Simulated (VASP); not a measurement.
# CoSi: molecular dynamics

Wanted: temperature, pressure and structure of CoSi along a short trajectory. The start is a cell from a database of measured crystal structures.

Method: RPBE, spin-polarised from a ferromagnetic start; plane waves and PAW (Co, Si), in VASP 6.6.1.

Report form: the programs' logs are mostly left out.

The database entry behind the starting cell differs from later determinations by our own check (0.1 to 0.3 % short, probably kX units), so it need not match the best structure at ambient conditions.

### 1. The structure

Symmetry: P2_13, No. 198, cubic system. Conventional cell: a = 4.438 Å, b = 4.438 Å, c = 4.438 Å, α = 90.00°, β = 90.00°, γ = 90.00°. Co has 7 Si at 2.28 to 2.47 Å nearest. Si has 7 Co at 2.28 to 2.47 Å nearest. Farther neighbours are not listed.

### 2. Relax the host

First cell and atoms are relaxed at a raised cutoff, so that later runs start from this functional's own cell.

INCAR reads:

```
SYSTEM = CoSi
PREC = Accurate
ENCUT = 350
EDIFF = 1E-06
NELM = 120
ISMEAR = 0
SIGMA = 0.1
LREAL = .FALSE.
ALGO = Normal
GGA = RP
NBANDS = 43
ISPIN = 2
MAGMOM = 2 2 2 2 0 0 0 0
LASPH = .TRUE.
LMAXMIX = 4
LORBIT = 11
LWAVE = .FALSE.
LCHARG = .FALSE.
KPAR = 4
IBRION = 2
NSW = 40
ISIF = 3
EDIFFG = -0.02
POTIM = 0.4
```

POSCAR reads:

```
CoSi
1.0
    4.4380000000      0.0000000000      0.0000000000
    0.0000000000      4.4380000000      0.0000000000
    0.0000000000      0.0000000000      4.4380000000
Co Si
4 4
Direct
    0.8600000000      0.6400000000      0.3600000000
    0.6400000000      0.3600000000      0.8600000000
    0.3600000000      0.8600000000      0.6400000000
    0.1400000000      0.1400000000      0.1400000000
    0.1570000000      0.3430000000      0.6570000000
    0.3430000000      0.6570000000      0.1570000000
    0.6570000000      0.1570000000      0.3430000000
    0.8430000000      0.8430000000      0.8430000000
```

KPOINTS reads:

```
Automatic mesh
0
Gamma
4 4 4
0 0 0
```

PAW data sets: Co and Si (PBE family, release 64).

On the command line:

```console
$ mpirun -np 4 vasp_std
```

It took 53 s on 4 MPI ranks of Intel Xeon 6975P-C (Granite Rapids), shared host; peak memory 0.71 GiB; 2.9 min of CPU time.

The moments of the start collapse, so the state is non-magnetic; other starts or orders were not tried. The k-mesh is coarse for a metal. The PAW data sets were made with PBE, which is usual practice but a small mismatch for other functionals. The run keeps the 12 symmetry operations of its start, so it cannot find a distortion of lower symmetry.

Relaxation path:

| step | energy less that of the first step (eV) | largest force (eV/Å) | pressure (GPa) | volume (Å³) |
| --- | --- | --- | --- | --- |
| 1 | 0.0000 | 0.3094 | 2.98 | 87.41 |
| 2 | -0.0140 | 0.1453 | -2.32 | 89.48 |
| 3 | -0.0178 | 0.1950 | -0.69 | 88.81 |
| 4 | -0.0242 | 0.1411 | -0.47 | 88.64 |
| 5 | -0.0307 | 0.0492 | 0.20 | 88.19 |
| 6 | -0.0307 | 0.0470 | 0.18 | 88.22 |
| 7 | -0.0309 | 0.0141 | -0.27 | 88.37 |

| conventional cell, symmetrised | before | after | change |
| --- | --- | --- | --- |
| a (Å) | 4.438 | 4.454 | +0.4 % |
| b (Å) | 4.438 | 4.454 | +0.4 % |
| c (Å) | 4.438 | 4.454 | +0.4 % |
| volume (Å³/atom) | 10.93 | 11.05 | +1.1 % |

The atoms that moved most (Å, as changes of fractional coordinates times the final cell):

| atom | dx | dy | dz | length |
| --- | --- | --- | --- | --- |
| Co1 | -0.023 | 0.023 | -0.023 | 0.039 |
| Co2 | 0.023 | -0.023 | -0.023 | 0.039 |
| Co3 | -0.023 | -0.023 | 0.023 | 0.039 |
| Co4 | 0.023 | 0.023 | 0.023 | 0.039 |

Final coordinates:

```xyz
8
Lattice="4.4542 0.0000 0.0000 0.0000 4.4542 0.0000 0.0000 0.0000 4.4542" Properties=species:S:1:pos:R:3 pbc="T T T"
Co    3.8080    2.8732    1.5809
Co    2.8732    1.5809    3.8080
Co    1.5809    3.8080    2.8732
Co    0.6461    0.6461    0.6461
Si    0.6985    1.5286    2.9255
Si    1.5286    2.9255    0.6985
Si    2.9255    0.6985    1.5286
Si    3.7557    3.7557    3.7557
```

Numbers from this step:

| Quantity | Value |
| --- | --- |
| electronic cycles | 60 |
| electrons | 52 |
| free energy (TOTEN) | -51.2305 eV |
| energy at zero smearing | -51.2264 eV |
| Fermi energy | 11.99 eV |
| metallic | yes |

The spin moment in the PAW sphere vanishes on all atoms.

The run ended after 7 ionic steps, 0.031 eV below its first step, once forces and stress met EDIFFG = -0.02.

### 3. Molecular dynamics

System of this step: CoSi. Symmetry: P2_13, No. 198, cubic system. Conventional cell: a = 4.454 Å, b = 4.454 Å, c = 4.454 Å, α = 90.00°, β = 90.00°, γ = 90.00°. Nearest to Co lie 7 Si at 2.33 to 2.44 Å. Si has 7 Co at 2.33 to 2.44 Å nearest. Farther neighbours are not listed.

Few k-points, a looser threshold and, at fixed cell, a modest cutoff make many steps affordable, at some cost in the accuracy of forces and more in that of pressure. The electronic smearing is set to the highest ionic temperature of the stage, and to no less than 300 K.

INCAR reads:

```
SYSTEM = CoSi
PREC = Normal
ENCUT = 230
EDIFF = 1E-04
NELM = 120
ISMEAR = -1
SIGMA = 0.1723
LREAL = Auto
ALGO = Fast
GGA = RP
NBANDS = 147
ISPIN = 2
MAGMOM = 2 2 2 2 2 2 2 2 2 2 2 2 2 2 2 2 0 0 0 0 0 0 0 0 0 0 0 0 0 0 0 0
LASPH = .TRUE.
LMAXMIX = 4
LWAVE = .FALSE.
LCHARG = .FALSE.
KPAR = 4
IBRION = 0
NSW = 150
POTIM = 2
TEBEG = 2000
TEEND = 2000
ISYM = 0
ISIF = 2
NELMIN = 4
MAXMIX = 40
NBLOCK = 1
RANDOM_SEED = 244198 0 0
NWRITE = 1
MDALGO = 5
CSVR_PERIOD = 20
```

POSCAR reads:

```
CoSi
1.0
   -4.4541620609      4.4541620609      4.4541620609
    4.4541620609     -4.4541620609      4.4541620609
    4.4541620609      4.4541620609     -4.4541620609
Co Si
16 16
Direct
    0.5000000000      0.6049373607      0.7500000000
    0.0000000000      0.1049373607      0.7500000000
    0.0000000000      0.6049373607      0.2500000000
    0.5000000000      0.1049373607      0.2500000000
    0.6049373607      0.7500000000      0.5000000000
    0.1049373607      0.2500000000      0.5000000000
    0.1049373607      0.7500000000      0.0000000000
    0.6049373607      0.2500000000      0.0000000000
    0.7500000000      0.5000000000      0.6049373607
    0.2500000000      0.0000000000      0.6049373607
    0.2500000000      0.5000000000      0.1049373607
    0.7500000000      0.0000000000      0.1049373607
    0.1450626393      0.1450626393      0.1450626393
    0.6450626393      0.6450626393      0.1450626393
    0.6450626393      0.1450626393      0.6450626393
    0.1450626393      0.6450626393      0.6450626393
    0.5000000000      0.4068094001      0.2500000000
    0.0000000000      0.9068094001      0.2500000000
    0.0000000000      0.4068094001      0.7500000000
    0.5000000000      0.9068094001      0.7500000000
    0.4068094001      0.2500000000      0.5000000000
    0.9068094001      0.7500000000      0.5000000000
    0.9068094001      0.2500000000      0.0000000000
    0.4068094001      0.7500000000      0.0000000000
    0.2500000000      0.5000000000      0.4068094001
    0.7500000000      0.0000000000      0.4068094001
    0.7500000000      0.5000000000      0.9068094001
    0.2500000000      0.0000000000      0.9068094001
    0.8431905999      0.8431905999      0.8431905999
    0.3431905999      0.3431905999      0.8431905999
    0.3431905999      0.8431905999      0.3431905999
    0.8431905999      0.3431905999      0.3431905999
```

KPOINTS reads:

```
Automatic mesh
0
Gamma
2 2 2
0 0 0
```

On the command line:

```console
$ mpirun -np 4 vasp_std
```

The job ended after 50 min (4 MPI ranks; peak memory 2.3 GiB).

The magnetic state follows from one typed start and may not be the lowest.

The trajectory, sampled:

| time (fs) | T (K) | potential (meV/atom) |
| --- | --- | --- |
| 2.0 | 2072 | 0.0 |
| 22.0 | 1035 | 205.4 |
| 42.0 | 1239 | 199.1 |
| 62.0 | 1222 | 252.0 |
| 82.0 | 1851 | 226.2 |
| 102.0 | 2263 | 243.7 |
| 122.0 | 2154 | 155.1 |
| 142.0 | 1758 | 266.2 |
| 160.0 | 1534 | 356.0 |
| 180.0 | 1978 | 278.7 |
| 200.0 | 2409 | 197.0 |
| 220.0 | 1746 | 260.6 |
| 240.0 | 1716 | 226.5 |
| 260.0 | 1273 | 215.4 |
| 280.0 | 2288 | 206.2 |
| 300.0 | 1638 | 236.3 |

Mean square displacement at the end: Co 0.055 Å², Si 0.037 Å².

Positions (Å) and forces (eV/Å) at 300.0 fs:

```xyz
32
Lattice="-4.454 4.454 4.454 4.454 -4.454 4.454 4.454 4.454 -4.454" Properties=species:S:1:pos:R:3:forces:R:3 pbc="T T T"
Co    3.694    2.891    1.534    1.481    0.205    0.935
Co    3.575    3.016   -2.900    3.318   -2.311    0.840
Co   -0.636    2.951    5.716    0.354   -0.688    2.371
Co   -0.626    2.909    1.784   -0.867    0.772   -3.426
Co    2.863    1.693    3.624    1.267   -2.173    1.575
Co    3.004    1.447   -0.498   -2.325    2.427   -2.015
Co    7.144    1.648   -0.398    1.143   -0.376   -1.061
Co   -1.348    1.560    3.660   -2.345   -0.564    1.854
Co    1.658    3.572    2.739   -0.403    3.542    1.052
Co    5.990   -0.734    2.735   -1.121    0.295    2.494
Co    1.612   -0.625    2.851   -0.461   -0.058    0.178
Co    1.389   -0.772    7.355    2.498    1.266    0.386
Co    0.513    0.620    0.802    0.975   -0.106   -2.171
Co    0.854    0.855    5.028   -1.475   -2.253    0.461
Co    0.809    5.166    0.741   -1.600   -0.670   -0.719
Co    5.079    0.551    0.585    0.814    0.461    0.448
Si    0.723    1.588    2.814    0.577   -1.751    0.959
Si    0.716    1.398    7.266   -0.277    1.852    1.402
Si    0.720    5.969    2.868   -0.533    0.369    0.885
Si    5.174    1.606    2.889   -0.084   -2.292    0.725
Si    1.534    3.012    0.630   -0.686   -1.123   -0.927
Si    1.667    2.883    5.071   -1.714    1.286   -0.304
Si    1.614    7.253    0.822   -0.686    1.166   -1.148
Si    1.465   -1.445    5.295    0.215   -0.456   -1.416
Si    3.014    0.796    1.561   -0.858   -2.021    0.607
Si   -1.572    5.092    1.731    0.897    1.051   -1.966
Si    2.917    5.310    1.885    0.400   -0.435   -2.026
Si    7.303    0.640    1.600    0.253    0.917   -0.259
Si    3.878    3.683    3.687   -1.903    0.754    1.793
Si    3.787    3.591   -0.444    0.117    2.205   -3.090
Si    3.589   -0.802    3.785    2.093    1.126    0.221
Si   -0.770    3.919    3.658    0.923   -2.417    1.359
```

Numbers from this step:

```
electronic cycles                          : 636
electrons                                  : 208
mean temperature over the second half      : 1894 K
mean potential energy over the second half : -6.101 eV/atom
```

Second half of the stage. Pair distribution g(r) against r; read off at these points:

| r (Å) | Co-Co | Co-Si | Si-Si |
| --- | --- | --- | --- |
| 0.04 | 0 | 0 | 0 |
| 0.30 | 0 | 0 | 0 |
| 0.64 | 0 | 0 | 0 |
| 0.90 | 0 | 0 | 0 |
| 1.16 | 0 | 0 | 0 |
| 1.41 | 0 | 0 | 0 |
| 1.76 | 0 | 0 | 0 |
| 2.01 | 0 | 0.399 | 0.017 |
| 2.27 | 0.105 | 4.70 | 0.157 |
| 2.61 | 2.65 | 1.57 | 2.37 |
| 2.70 | 2.93 | 0.865 | 2.91 |
| 2.87 | 1.97 | 0.221 | 2.03 |
| 3.13 | 0.358 | 0.038 | 0.386 |
| 3.39 | 0.059 | 0.271 | 0.071 |
| 3.73 | 0.577 | 0.677 | 1.11 |
| 3.99 | 1.64 | 0.75 | 1.16 |
| 4.16 | 2.29 | 1.45 | 1.01 |
| 4.24 | 2.17 | 1.33 | 1.31 |
| 4.59 | 1.36 | 0.776 | 1.73 |
| 4.84 | 0.328 | 1.17 | 0.535 |
| 5.10 | 0.778 | 1.65 | 0.654 |
| 5.36 | 0.646 | 0.671 | 0.712 |
| 5.70 | 0.179 | 0.824 | 0.374 |
| 5.96 | 1.13 | 1.46 | 0.981 |

Beyond half the shortest lattice vector, 3.9 Å, g(r) counts periodic images.

From every step, with the plain mean of all displacements taken off; figures from the saved frames alone differ a little. Mean square displacement against time:

| time (fs) | Co (Å²) | Si (Å²) |
| --- | --- | --- |
| 10 | 0.008 | 0.0176 |
| 20 | 0.0264 | 0.0488 |
| 30 | 0.047 | 0.0662 |
| 40 | 0.0629 | 0.0782 |
| 50 | 0.0719 | 0.0928 |
| 60 | 0.0752 | 0.0951 |
| 70 | 0.0746 | 0.0819 |
| 80 | 0.0688 | 0.0722 |
| 90 | 0.0544 | 0.0743 |
| 100 | 0.0338 | 0.0719 |
| 110 | 0.0224 | 0.0602 |
| 120 | 0.0266 | 0.0526 |
| 130 | 0.0421 | 0.0517 |
| 140 | 0.0628 | 0.0618 |
| 150 | 0.0767 | 0.0771 |
| 160 | 0.0797 | 0.0869 |
| 170 | 0.0729 | 0.0762 |
| 180 | 0.0621 | 0.0602 |
| 190 | 0.0515 | 0.0443 |
| 200 | 0.0431 | 0.0371 |
| 210 | 0.04 | 0.0485 |
| 220 | 0.0433 | 0.0643 |
| 230 | 0.0512 | 0.062 |
| 240 | 0.06 | 0.0531 |
| 250 | 0.064 | 0.0493 |
| 260 | 0.0618 | 0.049 |
| 270 | 0.055 | 0.0484 |
| 280 | 0.0511 | 0.0458 |
| 290 | 0.0542 | 0.0419 |

### 4. What came out

```json
{
 "stage 1 (csvr, 2000 to 2000 K)": "mean temperature over the second half 1894 K"
}
```

Over the second half of the last stage the temperature averages 1894 K, against a target of 2000 K at its end. The stage lasts 298 fs, and over its second half the mean square displacements average 0.057 Å² for Co and 0.055 Å² for Si. The run is short and the cell small, so averages carry sampling noise and a crystal can overheat past its melting point. The potential energy still drifts in the second half, so the structure has not settled and the averages are not those of equilibrium. Pair distances beyond half the cell's width count periodic images.

[Lines on the potential files, build, host, timing and source positions are cut from VASP's logs without a mark.]

[Logs are printed without paths, hosts, clocks, repeated set-up lines and the standing remarks that a program may print on its own settings, such as how far it seeks lower states.]

[Hosts, paths, dates, database ids (printed as entryN), source tags and the programs' standing remarks are cut or masked in the printed files.]

[Runs that stopped without an error message from VASP are left out.]
